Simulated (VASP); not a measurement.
# Sm (I4/mmm) in VASP: further runs

The runs below take Sm through single point, optical spectrum, with revPBE+D2+U, PBEsol+D4+U.

Program: VASP 6.6.1. These are calculated values, not measurements. Logs are shortened: lines on timing, memory, paths and dates and some standing lists are left out, and cuts for length are marked.

### Step 1. Starting point

It takes space group I4/mmm (No. 139, tetragonal). The conventional cell has a = 3.635 Å, b = 3.635 Å, c = 5.122 Å, α = 90.00°, β = 90.00°, γ = 90.00°. Sm (site symmetry 4/mmm) is surrounded by 12 Sm at 3.63 Å.

This isn't the form of Sm at room conditions, which is rhombohedral.

### Step 2. Single point, revPBE+D2+U, collinear spin, random start

Input file INCAR:

```
SYSTEM = Sm
ALGO = Normal
EDIFF = 1E-6
ENCUT = 520
GGA = RE
ISIF = 2
ISMEAR = -1
ISPIN = 2
IVDW = 1
LASPH = .True.
LCHARG = .True.
LDAU = .True.
LDAUJ = 1
LDAUL = 3
LDAUPRINT = 1
LDAUTYPE = 1
LDAUU = 6
LELF = .True.
LMAXMIX = 6
LORBIT = 11
LREAL = .False.
LVHAR = .True.
LWAVE = .False.
MAGMOM = 0.93 0.46
NELM = 120
PREC = Accurate
SIGMA = 0.1
```

Input file Sm.cif:

```cif
data_Sm
_cell_length_a 3.63460614
_cell_length_b 3.63460614
_cell_length_c 5.12197438
_cell_angle_alpha 90.00000000
_cell_angle_beta 90.00000000
_cell_angle_gamma 90.00000000
_space_group_name_H-M_alt 'I4/mmm'
_space_group_name_Hall '-I 4 2'
_space_group_IT_number 139
loop_
_space_group_symop_operation_xyz
'x,y,z'
'-x,-y,-z'
'-y,x,z'
'y,-x,-z'
'-x,-y,z'
'x,y,-z'
'y,-x,z'
'-y,x,-z'
'x,-y,-z'
'-x,y,z'
'-y,-x,-z'
'y,x,z'
'-x,y,-z'
'x,-y,z'
'y,x,-z'
'-y,-x,z'
'x+1/2,y+1/2,z+1/2'
'-x+1/2,-y+1/2,-z+1/2'
'-y+1/2,x+1/2,z+1/2'
'y+1/2,-x+1/2,-z+1/2'
'-x+1/2,-y+1/2,z+1/2'
'x+1/2,y+1/2,-z+1/2'
'y+1/2,-x+1/2,z+1/2'
'-y+1/2,x+1/2,-z+1/2'
'x+1/2,-y+1/2,-z+1/2'
'-x+1/2,y+1/2,z+1/2'
'-y+1/2,-x+1/2,-z+1/2'
'y+1/2,x+1/2,z+1/2'
'-x+1/2,y+1/2,-z+1/2'
'x+1/2,-y+1/2,z+1/2'
'y+1/2,x+1/2,-z+1/2'
'-y+1/2,-x+1/2,z+1/2'
loop_
_atom_site_label
_atom_site_type_symbol
_atom_site_symmetry_multiplicity
_atom_site_Wyckoff_symbol
_atom_site_fract_x
_atom_site_fract_y
_atom_site_fract_z
_atom_site_occupancy
Sm1 Sm 2 a 0.0000000000 0.0000000000 0.0000000000 1
```

Input file KPOINTS:

```
k-points
0
Gamma
  7 7 5
  0 0 0
```

Input file POSCAR:

```
Sm
 1.0000000000000000
     3.6346061399999998    0.0000000000000000    0.0000000000000000
     0.0000000000000000    3.6346061399999998    0.0000000000000000
     0.0000000000000000    0.0000000000000000    5.1219743800000002
 Sm 
   2
Cartesian
  0.0000000000000000  0.0000000000000000  0.0000000000000000
  1.8173030699999999  1.8173030699999999  2.5609871900000001
```

Potentials or basis: VASP PAW PBE potentials, release 64 (Sm_3), 4f in core.

Launch:

```console
$ ase convert -i cif -o vasp Sm.cif POSCAR
$ cat potpaw_PBE.64/Sm_3/POTCAR > POTCAR
$ mpirun -np 1 vasp_std > vasp.out
```

OUTCAR:

```text
SYSTEM = Sm
   EDIFF = 1E-6
   ENCUT = 520
   GGA = RE
   ISIF = 2
   ISMEAR = -1
   ISPIN = 2
   IVDW = 1
   LASPH = .True.
   LORBIT = 11
   LREAL = .False.
   NELM = 120
   PREC = Accurate
  IVDW =   1

 ion  position               nearest neighbor table
   1  0.000  0.000  0.000-   2 3.63   2 3.63   2 3.63   2 3.63   2 3.63   2 3.63   2 3.63   2 3.63

   2  0.500  0.500  0.500-   1 3.63   1 3.63   1 3.63   1 3.63   1 3.63   1 3.63   1 3.63   1 3.63

  LATTYP: Found a simple tetragonal cell.
 ALAT       =     3.6346061400
 C/A-ratio  =     1.4092240487

  Lattice vectors:

 A1 = (   3.6346061400,   0.0000000000,   0.0000000000)
 A2 = (   0.0000000000,   3.6346061400,   0.0000000000)
 A3 = (   0.0000000000,   0.0000000000,   5.1219743800)

Analysis of symmetry for initial positions (statically):
=====================================================================
 Subroutine PRICEL returns following result:

  LATTYP: Found a body centered tetragonal cell.
 ALAT       =     3.6346061400
 C/A-ratio  =     1.4092240487

  Lattice vectors:

 A1 = (  -1.8173030700,  -1.8173030700,  -2.5609871900)
 A2 = (   1.8173030700,   1.8173030700,  -2.5609871900)
 A3 = (   1.8173030700,  -1.8173030700,   2.5609871900)

   2 primitive cells build up your supercell.

 Routine SETGRP: Setting up the symmetry group for a
 simple tetragonal supercell.

 Subroutine GETGRP returns: Found 16 space group operations
 (whereof 16 operations were pure point group operations)
 out of a pool of 16 trial point group operations.

The static configuration has the point symmetry D_4h.

Analysis of symmetry for dynamics (positions and initial velocities):
=====================================================================
 Subroutine PRICEL returns following result:

  LATTYP: Found a body centered tetragonal cell.
 ALAT       =     3.6346061400
 C/A-ratio  =     1.4092240487

  Lattice vectors:

 A1 = (  -1.8173030700,  -1.8173030700,  -2.5609871900)
 A2 = (   1.8173030700,   1.8173030700,  -2.5609871900)
 A3 = (   1.8173030700,  -1.8173030700,   2.5609871900)

   2 primitive cells build up your supercell.

 Routine SETGRP: Setting up the symmetry group for a
 simple tetragonal supercell.

 Subroutine GETGRP returns: Found 16 space group operations
 (whereof 16 operations were pure point group operations)
 out of a pool of 16 trial point group operations.

The dynamic configuration has the point symmetry D_4h.

Analysis of structural, dynamic, and magnetic symmetry:
=====================================================================
 Subroutine PRICEL returns:
 Original cell was already a primitive cell.

 Routine SETGRP: Setting up the symmetry group for a
 simple tetragonal supercell.
[... 187 lines left out ...]
  o =  0.0000  v =  0.0000  0.0000  0.0000  0.0000  0.0000  0.0000  0.0000  0.0000  0.0000  0.0000  0.0000  0.0000  1.0000  0.0000      0.0000  0.0000  0.0000  0.0000  0.0000  0.0000  0.0000  0.0000  0.0000  0.0000  0.0000  0.0000  0.0000  0.0000
  o =  0.0000  v =  0.0000  0.0000  0.0000  0.0000  0.0000  0.0000  0.0000  0.0000  0.0000  0.0000  0.0000  0.0000  0.0000  1.0000      0.0000  0.0000  0.0000  0.0000  0.0000  0.0000  0.0000  0.0000  0.0000  0.0000  0.0000  0.0000  0.0000  0.0000

atom =   2  type =  1  l = 3

 onsite density matrix

spin component  1

  0.0000  0.0000  0.0000  0.0000  0.0000  0.0000  0.0000
  0.0000  0.0000  0.0000  0.0000  0.0000  0.0000  0.0000
  0.0000  0.0000  0.0000  0.0000  0.0000  0.0000  0.0000
  0.0000  0.0000  0.0000  0.0000  0.0000  0.0000  0.0000
  0.0000  0.0000  0.0000  0.0000  0.0000  0.0000  0.0000
  0.0000  0.0000  0.0000  0.0000  0.0000  0.0000  0.0000
  0.0000  0.0000  0.0000  0.0000  0.0000  0.0000  0.0000

spin component  2

  0.0000  0.0000  0.0000  0.0000  0.0000  0.0000  0.0000
  0.0000  0.0000  0.0000  0.0000  0.0000  0.0000  0.0000
  0.0000  0.0000  0.0000  0.0000  0.0000  0.0000  0.0000
  0.0000  0.0000  0.0000  0.0000  0.0000  0.0000  0.0000
  0.0000  0.0000  0.0000  0.0000  0.0000  0.0000  0.0000
  0.0000  0.0000  0.0000  0.0000  0.0000  0.0000  0.0000
  0.0000  0.0000  0.0000  0.0000  0.0000  0.0000  0.0000

 occupancies and eigenvectors

  o = -0.0000  v =  0.0000  0.0000  0.0000  0.0000  0.0000  0.0000  0.0000  0.3717  0.6015  0.0000  0.0000 -0.3717  0.0000 -0.6015      0.0000  0.0000  0.0000  0.0000  0.0000  0.0000  0.0000  0.0000  0.0000  0.0000  0.0000  0.0000  0.0000  0.0000
  o = -0.0000  v =  0.0000  0.0000  0.0000  0.0000  0.0000  0.0000  0.0000  0.6015 -0.3717  0.0000  0.0000  0.6015  0.0000 -0.3717      0.0000  0.0000  0.0000  0.0000  0.0000  0.0000  0.0000  0.0000  0.0000  0.0000  0.0000  0.0000  0.0000  0.0000
  o =  0.0000  v =  0.0000  0.0000  1.0000  0.0000  0.0000  0.0000  0.0000  0.0000  0.0000  0.0000  0.0000  0.0000  0.0000  0.0000      0.0000  0.0000  0.0000  0.0000  0.0000  0.0000  0.0000  0.0000  0.0000  0.0000  0.0000  0.0000  0.0000  0.0000
  o =  0.0000  v =  0.0000  0.0000  0.0000  1.0000  0.0000  0.0000  0.0000  0.0000  0.0000  0.0000  0.0000  0.0000  0.0000  0.0000      0.0000  0.0000  0.0000  0.0000  0.0000  0.0000  0.0000  0.0000  0.0000  0.0000  0.0000  0.0000  0.0000  0.0000
  o =  0.0000  v =  0.0000  0.0000  0.0000  0.0000  1.0000  0.0000  0.0000  0.0000  0.0000  0.0000  0.0000  0.0000  0.0000  0.0000      0.0000  0.0000  0.0000  0.0000  0.0000  0.0000  0.0000  0.0000  0.0000  0.0000  0.0000  0.0000  0.0000  0.0000
  o =  0.0000  v =  0.0000  0.0000  0.0000  0.0000  0.0000  1.0000  0.0000  0.0000  0.0000  0.0000  0.0000  0.0000  0.0000  0.0000      0.0000  0.0000  0.0000  0.0000  0.0000  0.0000  0.0000  0.0000  0.0000  0.0000  0.0000  0.0000  0.0000  0.0000
  o =  0.0000  v =  0.0000  0.0000  0.0000  0.0000  0.0000  0.0000  1.0000  0.0000  0.0000  0.0000  0.0000  0.0000  0.0000  0.0000      0.0000  0.0000  0.0000  0.0000  0.0000  0.0000  0.0000  0.0000  0.0000  0.0000  0.0000  0.0000  0.0000  0.0000
  o =  0.0000  v =  1.0000  0.0000  0.0000  0.0000  0.0000  0.0000  0.0000  0.0000  0.0000  0.0000  0.0000  0.0000  0.0000  0.0000      0.0000  0.0000  0.0000  0.0000  0.0000  0.0000  0.0000  0.0000  0.0000  0.0000  0.0000  0.0000  0.0000  0.0000
  o =  0.0000  v =  0.0000  1.0000  0.0000  0.0000  0.0000  0.0000  0.0000  0.0000  0.0000  0.0000  0.0000  0.0000  0.0000  0.0000      0.0000  0.0000  0.0000  0.0000  0.0000  0.0000  0.0000  0.0000  0.0000  0.0000  0.0000  0.0000  0.0000  0.0000
  o =  0.0000  v =  0.0000  0.0000  0.0000  0.0000  0.0000  0.0000  0.0000  0.0000  0.0000  0.0000 -1.0000  0.0000  0.0000  0.0000      0.0000  0.0000  0.0000  0.0000  0.0000  0.0000  0.0000  0.0000  0.0000  0.0000  0.0000  0.0000  0.0000  0.0000
  o =  0.0000  v =  0.0000  0.0000  0.0000  0.0000  0.0000  0.0000  0.0000  0.0000  0.0000  0.0000  0.0000  0.0000  1.0000  0.0000      0.0000  0.0000  0.0000  0.0000  0.0000  0.0000  0.0000  0.0000  0.0000  0.0000  0.0000  0.0000  0.0000  0.0000
  o =  0.0000  v =  0.0000  0.0000  0.0000  0.0000  0.0000  0.0000  0.0000  0.0000  0.0000 -1.0000  0.0000  0.0000  0.0000  0.0000      0.0000  0.0000  0.0000  0.0000  0.0000  0.0000  0.0000  0.0000  0.0000  0.0000  0.0000  0.0000  0.0000  0.0000
  o =  0.0000  v =  0.0000  0.0000  0.0000  0.0000  0.0000  0.0000  0.0000  0.6015 -0.3717  0.0000  0.0000 -0.6015  0.0000  0.3717      0.0000  0.0000  0.0000  0.0000  0.0000  0.0000  0.0000  0.0000  0.0000  0.0000  0.0000  0.0000  0.0000  0.0000
  o =  0.0000  v =  0.0000  0.0000  0.0000  0.0000  0.0000  0.0000  0.0000  0.3717  0.6015  0.0000  0.0000  0.3717  0.0000  0.6015      0.0000  0.0000  0.0000  0.0000  0.0000  0.0000  0.0000  0.0000  0.0000  0.0000  0.0000  0.0000  0.0000  0.0000

 number of electron      21.9999999 magnetization       0.0004846

 Free energy of the ion-electron system (eV)
  ---------------------------------------------------
  ext. energy  EPLUGINS =         0.00000000
  ---------------------------------------------------
  free energy    TOTEN  =        -8.72619936 eV

  energy without entropy =       -8.63621301  energy(sigma->0) =       -8.68120619

 E-fermi :   3.1170     XC(G=0):  -9.6859

 val. band max:        3.1152664184   @ k =   0.4286   0.0000   0.0000
 cond. band min:       3.1777978486   @ k =   0.4286   0.1429   0.0000
 fundamental gap:      0.0625314302
 Fermi energy:         3.1169995211

 spin component 1

 k-point     1 :       0.0000    0.0000    0.0000
  band No.  band energies     occupation
      1     -37.9859      1.00000
      2     -37.8642      1.00000
      3     -17.7909      1.00000
      4     -17.2828      1.00000
      5     -17.2828      1.00000
      6     -16.9722      1.00000
[... 895 lines left out ...]
      5     -17.1257      1.00000
      6     -17.0967      1.00000
[... 8 lines left out ...]
     15       4.6998      0.00000
     16       4.7147      0.00000

 [... further k-points ...]

------------------------ aborting loop because EDIFF is reached ----------------------------------------

  DFT-D2 method for vdW energy calculation

  Number of pair interactions contributing to vdW energy:   23372

  Edisp (eV):   -8.35529

  FORCE on cell =-STRESS in cart. coord.  units (eV):
  Direction    XX          YY          ZZ          XY          YZ          ZX
  --------------------------------------------------------------------------------------
  -------------------------------------------------------------------------------------
  Total      -1.64470    -1.64470    -1.50648     0.00000     0.00000    -0.00000
  in kB     -38.94436   -38.94436   -35.67154     0.00000     0.00000    -0.00000
  external pressure =      -37.85 kB  Pullay stress =        0.00 kB

 VOLUME and BASIS-vectors are now :
 -----------------------------------------------------------------------------
  energy-cutoff  :      520.00
  volume of cell :       67.66
      direct lattice vectors                 reciprocal lattice vectors
     3.634606140  0.000000000  0.000000000     0.275132975  0.000000000  0.000000000
     0.000000000  3.634606140  0.000000000     0.000000000  0.275132975  0.000000000
     0.000000000  0.000000000  5.121974380     0.000000000  0.000000000  0.195237212

 POSITION                                       TOTAL-FORCE (eV/Angst)
 -----------------------------------------------------------------------------------
      0.00000      0.00000      0.00000         0.000000      0.000000      0.000000
      1.81730      1.81730      2.56099         0.000000      0.000000      0.000000
 -----------------------------------------------------------------------------------
    total drift:                               -0.000000      0.000000      0.000000

  FREE ENERGIE OF THE ION-ELECTRON SYSTEM (eV)
  ---------------------------------------------------
  free  energy   TOTEN  =       -17.0814878447 eV

  energy  without entropy=      -16.9915014922  energy(sigma->0) =      -17.03649467

 total charge

# of ion       s       p       d       tot
------------------------------------------
    1        2.218   5.878   0.974   9.070
    2        2.218   5.878   0.974   9.070
--------------------------------------------------
tot          4.436  11.756   1.948  18.140

 magnetization (x)

# of ion       s       p       d       tot
------------------------------------------
    1       -0.000   0.000   0.000   0.000
    2       -0.000   0.000   0.000   0.000
--------------------------------------------------
tot         -0.000   0.000   0.000   0.000
```

Wall time 30 s (1 thread of Intel Xeon Platinum 8559C (Emerald Rapids), shared host); peak memory 0.21 GiB.

Results:

```yaml
Free_energy: -17.0815 eV
Pressure: -3.8 GPa
Band_gap_on_the_k_mesh: none (metal or under the smearing width)
Net_moment: 0.00 μB per cell
Valence_electrons_inside_the_program's_atomic_spheres: Sm 9.07
Dispersion_energy_per_atom: -4.178 eV
```

Stress tensor (GPa, compression positive):
```
-3.89  0.00  0.00
 0.00 -3.89  0.00
 0.00  0.00 -3.57
```

Eigenvalues of the final occupation matrices:
```csv
site,spin,trace,eigenvalues
site 1 f,1,0.00,0.00 0.00 0.00 0.00 0.00 0.00 0.00
site 1 f,2,0.00,0.00 0.00 0.00 0.00 0.00 0.00 0.00
site 2 f,1,0.00,0.00 0.00 0.00 0.00 0.00 0.00 0.00
site 2 f,2,0.00,0.00 0.00 0.00 0.00 0.00 0.00 0.00
```

Caveat: the magnetic or orbital state may not be the lowest; atom-pairwise D2, TS and ULG terms overbind metals; U is put on an f shell that these potentials keep in the core, so it has next to no effect; the PAW data sets were made with another functional, which shifts forces and pressure a little; spin-orbit coupling is left out, which moves the levels of the heavy elements; the 4f electrons are frozen in the core as for a trivalent ion, so they carry no moment and show no levels; pairwise dispersion overbinds metals, which lowers pressure and volume. The state reached can hang on the start; a lower one may exist.

[end of part 1 of 2]
